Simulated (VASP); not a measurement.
# YSi2Ni2: the relaxed cell at several levels of theory

Which functional gives which lattice for YSi2Ni2? The starting structure is a measured crystal structure from the Crystallography Open Database. The first relaxation on each setting starts from this cell expanded by 3 % in volume.

Method: Kohn-Sham DFT with plane waves and PAW; PBEsol, LDA, PBE and PBEsol + D3(BJ), in VASP 6.6.1.

### Step 1. The starting structure

Symmetry: I4/mmm, No. 139, tetragonal system. Conventional cell: a = 3.959 Å, b = 3.959 Å, c = 9.550 Å, α = 90.00°, β = 90.00°, γ = 90.00°. Nearest to Y lie 10 Si at 3.06 to 3.53 Å and 8 Ni at 3.10 Å. Ni has 4 Si at 2.29 Å and 4 Ni at 2.80 Å and 4 Y at 3.10 Å nearest. Nearest to Si lie 4 Ni at 2.29 Å and 1 Si at 2.48 Å and 5 Y at 3.06 to 3.53 Å. Farther neighbours are not listed.

### Step 2. Relaxation with PBEsol

PBEsol restores the gradient expansion of exchange and is tuned for the cells of solids. This run starts from the cell of an earlier relaxation, which isn't shown; the restart sets up the plane waves anew.

Contents of INCAR:

```
SYSTEM = YSi2Ni2
PREC = Accurate
ENCUT = 450
EDIFF = 1E-06
NELM = 100
ISMEAR = 1
SIGMA = 0.15
LREAL = .FALSE.
ALGO = Normal
GGA = PS
NBANDS = 30
ISPIN = 2
MAGMOM = 0 1 1 0 0
LASPH = .TRUE.
LMAXMIX = 4
LORBIT = 11
LWAVE = .FALSE.
LCHARG = .FALSE.
KPAR = 8
IBRION = 2
NSW = 50
ISIF = 3
EDIFFG = -0.006
```

Contents of POSCAR:

```
YSi2Ni2
1.0
   -1.9627919487      1.9627919487      4.7234243003
    1.9627919487     -1.9627919487      4.7234243003
    1.9627919487      1.9627919487     -4.7234243003
Y Ni Si
1 2 2
Direct
    0.0000000000      0.0000000000      0.0000000000
    0.2500000000      0.7500000000      0.5000000000
    0.7500000000      0.2500000000      0.5000000000
    0.6273899107      0.6273899107      0.0000000000
    0.3726100893      0.3726100893      0.0000000000
```

Contents of KPOINTS:

```
Automatic mesh
0
Gamma
10 10 10
0 0 0
```

Potentials, in the order of the species: Y_sv, Ni and Si (PBE family, release 64).

Started as:

```
mpirun -np 8 vasp_std
```

The log of the run:

```text
[banner, memory and clock lines left out]
running    8 mpi-ranks, on    1 nodes
 distrk:  each k-point on    1 cores,    8 groups
 distr:  one band on    1 cores,    1 groups

 POSCAR found type information on POSCAR Y NiSi
 POSCAR found :  3 types and       5 ions
|                                                                             |
|           W    W    AA    RRRRR   N    N  II  N    N   GGGG   !!!           |
|           W    W   A  A   R    R  NN   N  II  NN   N  G    G  !!!           |
|           W    W  A    A  R    R  N N  N  II  N N  N  G       !!!           |
|           W WW W  AAAAAA  RRRRR   N  N N  II  N  N N  G  GGG   !            |
|           WW  WW  A    A  R   R   N   NN  II  N   NN  G    G                |
|           W    W  A    A  R    R  N    N  II  N    N   GGGG   !!!           |
|                                                                             |
|     For optimal performance we recommend to set                             |
|       NCORE = 2 up to number-of-cores-per-socket                            |
|     NCORE specifies how many cores store one orbital (NPAR=cpu/NCORE).      |
|     This setting can greatly improve the performance of VASP for DFT.       |
|     The default, NCORE=1 might be grossly inefficient on modern             |
|     multi-core architectures or massively parallel machines. Do your        |
|     Unfortunately you need to use the default for GW and RPA                |
|     calculations (for HF NCORE is supported but not extensively tested      |
|     yet).                                                                   |
|                                                                             |

|                                                                             |
|               ----> ADVICE to this user running VASP <----                  |
|                                                                             |
|     You enforced a specific xc type in the INCAR file but a different       |
|     [... a line on the potential file left out ...]
|     I HOPE YOU KNOW WHAT YOU ARE DOING!                                     |
|                                                                             |

 LDA part: xc-table for (Slater+PW92), standard interpolation
 POSCAR, INCAR and KPOINTS ok, starting setup
 FFT: planning ... GRIDC
 FFT: planning ... GRID_SOFT
 FFT: planning ... GRID
 WAVECAR not read
 entering main loop
       N       E                     dE             d eps       ncg     rms          rms(c)
DAV:   1     0.221273642308E+03    0.22127E+03   -0.15808E+04 12240   0.128E+03
DAV:   2    -0.237470653680E+02   -0.24502E+03   -0.23380E+03 12570   0.309E+02
DAV:   3    -0.392303839994E+02   -0.15483E+02   -0.15008E+02 14812   0.831E+01
DAV:   4    -0.399076274802E+02   -0.67724E+00   -0.67237E+00 18354   0.147E+01
DAV:   5    -0.399200460855E+02   -0.12419E-01   -0.12413E-01 15202   0.188E+00    0.418E+01
DAV:   6    -0.491802483407E+02   -0.92602E+01   -0.88346E+01 14672   0.143E+02    0.371E+01
DAV:   7    -0.351220030725E+02    0.14058E+02   -0.36312E+01 15506   0.945E+01    0.162E+01
DAV:   8    -0.359436266038E+02   -0.82162E+00   -0.66404E+00 19456   0.258E+01    0.156E+01
DAV:   9    -0.351916328960E+02    0.75199E+00   -0.32672E+00 15594   0.252E+01    0.508E+00
DAV:  10    -0.352402568785E+02   -0.48624E-01   -0.17905E-01 17028   0.443E+00    0.277E+00
DAV:  11    -0.352272939559E+02    0.12963E-01   -0.40230E-02 16794   0.264E+00    0.125E+00
DAV:  12    -0.352272309756E+02    0.62980E-04   -0.55743E-03 16396   0.473E-01    0.626E-01
DAV:  13    -0.352258579055E+02    0.13731E-02   -0.14822E-03 18810   0.476E-01    0.243E-01
DAV:  14    -0.352257874276E+02    0.70478E-04   -0.40642E-04 18604   0.206E-01    0.124E-01
DAV:  15    -0.352257212996E+02    0.66128E-04   -0.12643E-04 17880   0.149E-01    0.409E-02
DAV:  16    -0.352257229182E+02   -0.16186E-05   -0.20039E-05 14168   0.256E-02    0.306E-02
DAV:  17    -0.352257194001E+02    0.35181E-05   -0.59956E-06 13834   0.347E-02    0.712E-03
DAV:  18    -0.352257195610E+02   -0.16094E-06   -0.12652E-06  8214   0.105E-02
   1 F= -.35225720E+02 E0= -.35225281E+02  d E =-.352257E+02  mag=     0.0001
[...]
2 F= -.35225643E+02 E0= -.35225197E+02  d E =0.761414E-04  mag=     0.0000
[...]
3 F= -.35225721E+02 E0= -.35225280E+02  d E =-.121265E-05  mag=    -0.0000
[...]
4 F= -.35225721E+02 E0= -.35225282E+02  d E =-.149860E-05  mag=    -0.0000
 curvature:  -0.01 expect dE=-0.159E-06 dE for cont linesearch -0.151E-06
 ZBRENT: interpolating
 opt :   0.0509  next Energy=   -35.225722 (dE=-0.203E-05)
 bond charge predicted
       N       E                     dE             d eps       ncg     rms          rms(c)
DAV:   1    -0.352257221009E+02   -0.82445E-06   -0.10207E-05 13858   0.382E-02    0.125E-02
DAV:   2    -0.352257260471E+02   -0.39462E-05   -0.30017E-05 14744   0.843E-02    0.211E-02
DAV:   3    -0.352257206344E+02    0.54127E-05   -0.14973E-05 14290   0.613E-02    0.226E-03
DAV:   4    -0.352257205876E+02    0.46807E-07   -0.40169E-07  6636   0.344E-03
   5 F= -.35225721E+02 E0= -.35225281E+02  d E =-.102657E-05  mag=     0.0000
 curvature:  -0.03 expect dE=-0.153E-07 dE for cont linesearch -0.195E-08
 trial: gam= 0.03358 g(F)=  0.223E-06 g(S)=  0.376E-06 ort =-0.278E-05 (trialstep = 0.810E+00)
 search vector abs. value=  0.526E-06
 reached required accuracy - stopping structural energy minimisation
```

Elapsed: 5.7 min, on 8 MPI ranks of AMD EPYC 7R43, shared host; peak memory 4 GiB; 44 min of CPU time.

Lines that name or quote the potential files are left out of all logs, and their timing lines are given in words.

OUTCAR, selected parts (step 2):

```text
ion  position               nearest neighbor table
   1  0.000  0.000  0.000-   4 3.03   4 3.03   5 3.03   4 3.03   5 3.03   5 3.03   4 3.03   5 3.03
                             2 3.07   3 3.07   3 3.07   2 3.07   3 3.07   2 3.07   2 3.07   3 3.07
   2  0.250  0.750  0.500-   5 2.28   4 2.28   5 2.28   4 2.28   3 2.78   3 2.78   3 2.78   3 2.78
                             1 3.07   1 3.07   1 3.07   1 3.07
   3  0.750  0.250  0.500-   5 2.28   4 2.28   5 2.28   4 2.28   2 2.78   2 2.78   2 2.78   2 2.78
                             1 3.07   1 3.07   1 3.07   1 3.07
   4  0.627  0.627  0.000-   2 2.28   3 2.28   2 2.28   3 2.28   5 2.41   1 3.03   1 3.03   1 3.03
                             1 3.03   1 3.52
   5  0.373  0.373  0.000-   2 2.28   3 2.28   2 2.28   3 2.28   4 2.41   1 3.03   1 3.03   1 3.03
                             1 3.03   1 3.52

  LATTYP: Found a body centered tetragonal cell.
 ALAT       =     3.9255838974
 C/A-ratio  =     2.4064824106

 Subroutine GETGRP returns: Found 16 space group operations
 (whereof 16 operations were pure point group operations)

The static configuration has the point symmetry D_4h.

 Found    102 irreducible k-points:

   k-points           NKPTS =    102   k-points in BZ     NKDIM =    102   number of bands    NBANDS=     30

   dimension x,y,z NGX =    40 NGY =   40 NGZ =   40
   dimension x,y,z NGXF=    80 NGYF=   80 NGZF=   80

   ENCUT  =  450.0 eV  33.07 Ry    5.75 a.u.   9.48  9.48  9.48*2*pi/ulx,y,z

   NELECT =      39.0000    total number of electrons

 k-points in reciprocal lattice and weights: Automatic mesh
   0.00000000  0.00000000  0.00000000       0.001
   0.10000000  0.00000000 -0.00000000       0.008
   0.20000000  0.00000000 -0.00000000       0.008
   0.30000000  0.00000000 -0.00000000       0.008
   0.40000000 -0.00000000  0.00000000       0.008
   0.50000000  0.00000000  0.00000000       0.004
   0.10000000  0.10000000 -0.00000000       0.008
   0.20000000  0.10000000  0.00000000       0.016
   0.30000000  0.10000000 -0.00000000       0.016
[...]
-0.40000000 -0.40000000  0.40000000       0.002
   0.50000000  0.50000000  0.50000000       0.001

 average (electrostatic) potential at core
       1 -31.7346       2 -83.2746       3 -83.2746       4 -80.6431       5 -80.6431

 E-fermi :   7.9610

 spin component 1
 k-point     1 :       0.0000    0.0000    0.0000
  band No.  band energies     occupation
    ...
     16       6.4852      1.00000
     17       6.6710      1.00000
     18       6.6710      1.00000
     19       7.1151      1.00000
     20       7.4311      1.00000
     21       9.8739     -0.00000
     22       9.8739     -0.00000
     23      11.0611      0.00000
     24      11.6055      0.00000
     25      12.6256      0.00000
    ...

 k-point     2 :       0.1000    0.0000   -0.0000
  band No.  band energies     occupation
    ...
     16       6.4439      1.00000
     17       6.5197      1.00000
     18       6.5800      1.00000
     19       7.3483      1.00000
     20       7.4041      1.00000
     21       9.4341     -0.00000
     22       9.8067     -0.00000
     23      11.6760      0.00000
     24      11.9738      0.00000
     25      12.3448      0.00000
    ...

 k-point     3 :       0.2000    0.0000   -0.0000
  band No.  band energies     occupation
    ...
     16       6.3195      1.00000
     17       6.3298      1.00000
     18       6.6129      1.00000
     19       7.4111      1.00000
     20       7.7549      1.03266
     21       8.9276     -0.00000
     22       9.9197     -0.00000
     23      11.6212      0.00000
     24      12.6877      0.00000
     25      12.9977      0.00000
    ...

 k-point     4 :       0.3000    0.0000   -0.0000
  band No.  band energies     occupation
    ...
     16       6.1371      1.00000
     17       6.2281      1.00000
     18       6.6519      1.00000
     19       7.7674      1.03484
     20       7.9281      0.68081
     21       8.9758     -0.00000
     22      10.4013     -0.00000
     23      11.0717      0.00000
     24      12.5307      0.00000
     25      12.7040      0.00000
    ...

 k-point     5 :       0.4000   -0.0000    0.0000
  band No.  band energies     occupation
    ...
     15       5.8713      1.00000
     16       5.9291      1.00000
     17       6.1865      1.00000
     18       6.5867      1.00000
     19       7.8045      1.02908
     20       8.5102     -0.00000
     21       9.6505     -0.00000
     22      10.3254     -0.00000
     23      11.2614      0.00000
     24      11.5636      0.00000
    ...

 k-point     6 :       0.5000    0.0000    0.0000
  band No.  band energies     occupation
    ...
     15       5.7848      1.00000
     16       5.8129      1.00000
     17       6.1734      1.00000
     18       6.5544      1.00000
     19       7.7410      1.02909
     20       9.3421     -0.00000
     21       9.5437     -0.00000
     22      10.5294     -0.00000
     23      10.5898     -0.00000
     24      11.8822      0.00000
    ...

  Total       -0.0002474     -0.0002474      0.0062366      0.0000000      0.0000000      0.0000000
  in kB       -0.0054471     -0.0054471      0.1372864      0.0000000      0.0000000      0.0000000
  external PRESSURE =       0.0421307 kB  Pullay stress =       0.0000000 kB

  energy-cutoff  :      450.00
  volume of cell :       72.78
      direct lattice vectors                 reciprocal lattice vectors
    -1.962733270  1.962733270  4.723297246     0.000000000  0.254746790  0.105858254
     1.962733270 -1.962733270  4.723297246     0.254746790  0.000000000  0.105858254
     1.962733270  1.962733270 -4.723297246     0.254746790  0.254746790  0.000000000

 POSITION                                       TOTAL-FORCE (eV/Angst)
 -----------------------------------------------------------------------------------
      0.00000      0.00000      0.00000        -0.000000     -0.000000     -0.000000
      1.96273      0.00000      2.36165        -0.000000     -0.000000     -0.000000
      0.00000      1.96273      2.36165        -0.000000     -0.000000     -0.000000
      0.00000      0.00000      5.92669        -0.000000     -0.000000     -0.001520
      0.00000      0.00000      3.51990         0.000000      0.000000      0.001520
 -----------------------------------------------------------------------------------
    total drift:                                0.000000     -0.000000     -0.000000

  FREE ENERGIE OF THE ION-ELECTRON SYSTEM (eV)
  ---------------------------------------------------
  free  energy   TOTEN  =       -35.2257205876 eV

  energy  without entropy=      -35.2244028994  energy(sigma->0) =      -35.22528136

 reached required accuracy - stopping structural energy minimisation

 total charge
# of ion       s       p       d       f       tot
--------------------------------------------------
    1        2.174   6.407   1.070   0.045   9.696
    2        0.508   0.592   8.443   0.000   9.544
    3        0.508   0.592   8.443   0.000   9.544
    4        0.752   0.937   0.000   0.000   1.690
    5        0.752   0.937   0.000   0.000   1.690
--------------------------------------------------
tot          4.695   9.467  17.957   0.045  32.163

 magnetization (x)
# of ion       s       p       d       f       tot
--------------------------------------------------
    1       -0.000   0.000  -0.000   0.000  -0.000
    2        0.000   0.000   0.000   0.000   0.000
    3        0.000   0.000   0.000   0.000   0.000
    4       -0.000   0.000   0.000   0.000  -0.000
    5       -0.000   0.000   0.000   0.000  -0.000
--------------------------------------------------
tot          0.000   0.000   0.000   0.000   0.000

[... 2 further parts left out ...]
```

CONTCAR:

```
YSi2Ni2
   1.00000000000000
    -1.9627332704349536    1.9627332704349536    4.7232972460420211
     1.9627332704349536   -1.9627332704349536    4.7232972460420211
     1.9627332704349536    1.9627332704349536   -4.7232972460420211
  Y               Ni              Si
     1     2     2
Direct
     0.0000000000000000    0.0000000000000000    0.0000000000000000
     0.2500000000000000    0.7500000000000000    0.5000000000000000
     0.7500000000000000    0.2500000000000000    0.5000000000000000
     0.6273895148267039    0.6273895148267039    0.0000000000000000
     0.3726104851732960    0.3726104851732960    0.0000000000000000
```

The moments of the start collapse, so the state is non-magnetic; other starts or orders were not tried. The PAW data sets were made with PBE, which is usual practice but a small mismatch for other functionals. The run keeps the 16 symmetry operations of its start, so it cannot find a distortion of lower symmetry.

With PBEsol the relaxed cell holds 14.557 Å³ an atom, -2.75 % against the measured cell, with a = 3.925 Å and c = 9.447 Å.

### Step 3. Relaxation with LDA

LDA, the lowest rung, knows the local density alone. This run starts from the cell of an earlier relaxation, which isn't shown; the restart sets up the plane waves anew.

INCAR, as its differences from that of step 2:

```diff
@@ -9,3 +9,3 @@
 ALGO = Normal
-GGA = PS
+GGA = CA
 NBANDS = 30
```

Contents of POSCAR:

```
YSi2Ni2
1.0
   -1.9465687412      1.9465687412      4.6823267010
    1.9465687412     -1.9465687412      4.6823267010
    1.9465687412      1.9465687412     -4.6823267010
Y Ni Si
1 2 2
Direct
    0.0000000000      0.0000000000      0.0000000000
    0.2500000000      0.7500000000      0.5000000000
    0.7500000000      0.2500000000      0.5000000000
    0.6277812992      0.6277812992      0.0000000000
    0.3722187008      0.3722187008      0.0000000000
```

KPOINTS is that of step 2.

The projector-augmented-wave data sets are Y_sv, Ni and Si (LDA family, release 64).

Started as:

```
mpirun -np 8 vasp_std
```

The log of the run:

```text
[banner, memory and clock lines left out]
running    8 mpi-ranks, on    1 nodes
[...]
[... a notice as in an earlier step ...]

 LDA part: xc-table for (Slater(with rela. corr.)+CA(PZ))
 , standard interpolation
 POSCAR, INCAR and KPOINTS ok, starting setup
[...]
entering main loop
       N       E                     dE             d eps       ncg     rms          rms(c)
DAV:   1     0.227126916290E+03    0.22713E+03   -0.15868E+04 12240   0.130E+03
DAV:   2    -0.241080453697E+02   -0.25123E+03   -0.23981E+03 12594   0.314E+02
DAV:   3    -0.402741549841E+02   -0.16166E+02   -0.15670E+02 14602   0.856E+01
DAV:   4    -0.409751558939E+02   -0.70100E+00   -0.69627E+00 18488   0.152E+01
[...]
DAV:  16    -0.367795359594E+02   -0.22913E-05   -0.86812E-06 15118   0.208E-02    0.266E-02
DAV:  17    -0.367795334072E+02    0.25522E-05   -0.47592E-06 13290   0.305E-02    0.417E-03
DAV:  18    -0.367795334434E+02   -0.36253E-07   -0.70456E-07  8130   0.573E-03
   1 F= -.36779533E+02 E0= -.36779107E+02  d E =-.367795E+02  mag=     0.0002
[... from here on, the cycles between the ionic steps are left out ...]
   2 F= -.36779518E+02 E0= -.36779085E+02  d E =0.157955E-04  mag=     0.0000
   3 F= -.36778658E+02 E0= -.36778207E+02  d E =0.875868E-03  mag=     0.0000
   4 F= -.36779453E+02 E0= -.36779018E+02  d E =0.802328E-04  mag=    -0.0000
   5 F= -.36779495E+02 E0= -.36779062E+02  d E =0.381903E-04  mag=    -0.0000
   6 F= -.36779509E+02 E0= -.36779077E+02  d E =0.243838E-04  mag=    -0.0000
   7 F= -.36779513E+02 E0= -.36779081E+02  d E =0.200718E-04  mag=    -0.0000
   8 F= -.36779549E+02 E0= -.36779119E+02  d E =-.358292E-04  mag=    -0.0000
   9 F= -.36779280E+02 E0= -.36778857E+02  d E =0.233301E-03  mag=     0.0000
  10 F= -.36779527E+02 E0= -.36779099E+02  d E =-.136406E-04  mag=    -0.0000
  11 F= -.36779539E+02 E0= -.36779110E+02  d E =-.256275E-04  mag=    -0.0000
  12 F= -.36779547E+02 E0= -.36779117E+02  d E =-.336096E-04  mag=    -0.0000
  13 F= -.36779549E+02 E0= -.36779119E+02  d E =-.352961E-04  mag=    -0.0000
  14 F= -.36779549E+02 E0= -.36779119E+02  d E =-.355193E-04  mag=    -0.0000
[...]
reached required accuracy - stopping structural energy minimisation
```

Wall time 14 min (8 MPI ranks); peak memory 3.4 GiB.

OUTCAR, selected parts (step 3):

```text
  Total       -0.0103207     -0.0103207     -0.0216683      0.0000000      0.0000000      0.0000000
  in kB       -0.2330888     -0.2330888     -0.4893693      0.0000000      0.0000000      0.0000000
  external PRESSURE =      -0.3185156 kB  Pullay stress =       0.0000000 kB

 POSITION                                       TOTAL-FORCE (eV/Angst)
 -----------------------------------------------------------------------------------
      0.00000      0.00000      0.00000        -0.000000     -0.000000      0.000000
      1.94668      0.00000      2.34003        -0.000000     -0.000000      0.000000
      0.00000      1.94668      2.34003        -0.000000     -0.000000      0.000000
      0.00000      0.00000      5.87599         0.000000      0.000000      0.002896
      0.00000      0.00000      3.48411        -0.000000     -0.000000     -0.002896
 -----------------------------------------------------------------------------------
    total drift:                               -0.000000     -0.000000     -0.000000

  FREE ENERGIE OF THE ION-ELECTRON SYSTEM (eV)
  ---------------------------------------------------
  free  energy   TOTEN  =       -36.7795488909 eV

  energy  without entropy=      -36.7782586501  energy(sigma->0) =      -36.77911881

 magnetization (x)
# of ion       s       p       d       f       tot
--------------------------------------------------
    1       -0.000   0.000   0.000   0.000   0.000
    2        0.000   0.000  -0.000   0.000  -0.000
    3        0.000   0.000  -0.000   0.000  -0.000
    4       -0.000  -0.000   0.000   0.000  -0.000
    5       -0.000  -0.000   0.000   0.000  -0.000
--------------------------------------------------
tot         -0.000   0.000  -0.000   0.000  -0.000

[... 2 parts as in an earlier step ...]

[... 2 further parts left out ...]
[key lines of the parts left out:]
E-fermi :   8.2065
```

Logs of long relaxations may skip ionic steps without a mark.

With LDA the relaxed cell holds 14.188 Å³ an atom, -5.21 % against the measured cell, with a = 3.893 Å and c = 9.360 Å. That is -2.53 % from PBEsol.

(Part 1 of 2 ends here.)

[Lines on the potential files, build, host, timing and source positions are cut from VASP's logs without a mark.]

[Logs are printed without paths, hosts, clocks, repeated set-up lines and the standing remarks that a program may print on its own settings, such as how far it seeks lower states.]

[Hosts, paths, dates, database ids (printed as entryN), source tags and the programs' standing remarks are cut or masked in the printed files.]
